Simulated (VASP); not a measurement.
# Zr2Zn under changes of volume

One of the cells (20.832 Å³/atom); the others are scaled copies at fixed shape and fractional positions:

```
Zr Zn
1.0
    -1.65454    1.65454    5.70730
     1.65454   -1.65454    5.70730
     1.65454    1.65454   -5.70730
Zr Zn
2 1
Direct
  0.34386 0.34386 0.00000
  0.65614 0.65614 0.00000
  0.00000 0.00000 0.00000
```

The cell comes from a database or a generator and needn't be the stable form of this composition.

```yaml
Program: VASP 6.6.1
Functional: PBE
Potentials_or_basis: VASP PAW PBE potentials, release 64 (Zr_sv, Zn)
Cutoff: 520 eV
k_mesh: 11 × 11 × 11
Occupations: fermi-dirac, width 0.05 eV
Spin: no spin polarisation
```

| volume (Å³/atom) | energy over the lowest point (meV/atom) | pressure (GPa) | largest force (eV/Å) |
| --- | --- | --- | --- |
| 19.198 | 28.96 | 7.6 | 0.015 |
| 19.606 | ? | ? | ? |
| 20.015 | 3.06 | 2.6 | 0.049 |
| 20.832 | 0.00 | -1.4 | 0.108 |
| 21.240 | 5.78 | -3.2 | 0.137 |
| 21.648 | 15.84 | -4.8 | 0.164 |

Question: What does the run at 19.606 Å³/atom give?

Answer: Energy over the lowest point 12.88 meV/atom; pressure 5.0 GPa; largest force 0.018 eV/Å.

Worked out: A Birch-Murnaghan fit of order 3 (a polynomial in V^(-2/3)) to the other rows has its minimum at 20.54 Å³/atom with B0 = V·E''(V) = 99 GPa and B' = 3.7 at fixed shape and positions, which overstates the stiffness. It gives 12.89 meV/atom at 19.606 Å³/atom, against the run's 12.88, and -dE/dV = 5.0 GPa, against 5.0.

Energies are extrapolated to zero smearing.

Run times: 6 timed runs behind this (PBE equation of state; inputs of 3 atoms) took 4.8 to 8.8 min of wall time each (median 7.6 min), on one MPI rank of Intel Xeon Platinum 8559C (Emerald Rapids). Launch command: `mpirun -np 1 vasp_std > vasp.out`. The hosts were shared with other jobs.
